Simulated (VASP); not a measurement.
Here is a VASP 6.6.1 calculation.

File INCAR:

```
SYSTEM = CeB2Rh3
  PREC = Accurate
  ENCUT = 520
  EDIFF = 1E-6
  ISMEAR = 0
  SIGMA = 0.011
  LREAL = .False.
  LASPH = .True.
  NELM = 100
  ALGO = Fast
  ISIF = 2
  LWAVE = .False.
  LCHARG = .False.
  ISPIN = 2
  MAGMOM = 1 0.6 0.6 0.6 0 0
  LORBIT = 11
  LMAXMIX = 6
  GGA = PE
```

Contents of KPOINTS:

```
Automatic mesh
0
Gamma
  6 6 9
  0 0 0
```

The input POSCAR:

```
CeB2Rh3
1.0
    5.4990000000      0.0000000000      0.0000000000
   -2.7495000000      4.7622736954      0.0000000000
    0.0000000000      0.0000000000      3.0850000000
Ce Rh B
1 3 2
Direct
    0.0000000000      0.0000000000      0.0000000000
    0.0000000000      0.5000000000      0.5000000000
    0.5000000000      0.5000000000      0.5000000000
    0.5000000000      0.0000000000      0.5000000000
    0.6666666667      0.3333333333      0.0000000000
    0.3333333333      0.6666666667      0.0000000000
```

Potentials or basis: VASP PAW PBE potentials, release 64 (Ce, Rh_pv, B).

Launch:

```bash
$ cat potpaw_PBE.64/Ce/POTCAR potpaw_PBE.64/Rh_pv/POTCAR potpaw_PBE.64/B/POTCAR > POTCAR
$ mpirun -np 1 vasp_std > vasp.out
```

Q: Estimate the site moments.

A: Ce +0.69; Rh +0.01; B +0.00 μB.

Q: Estimate the pressure.

A: -0.2 GPa.

Stress tensor (GPa, compression positive):
```
-0.67  0.00  0.00
 0.00 -0.67  0.00
 0.00  0.00  0.68
```

Caveat: the magnetic or orbital state may not be the lowest. The state reached can hang on the start; a lower one may exist.

Cost: the PBE single point behind this (6 atoms in its input) took 6 min (wall time) on one MPI rank of Intel Xeon 6975P-C (Granite Rapids). The host was shared with other jobs, which can slow a run.
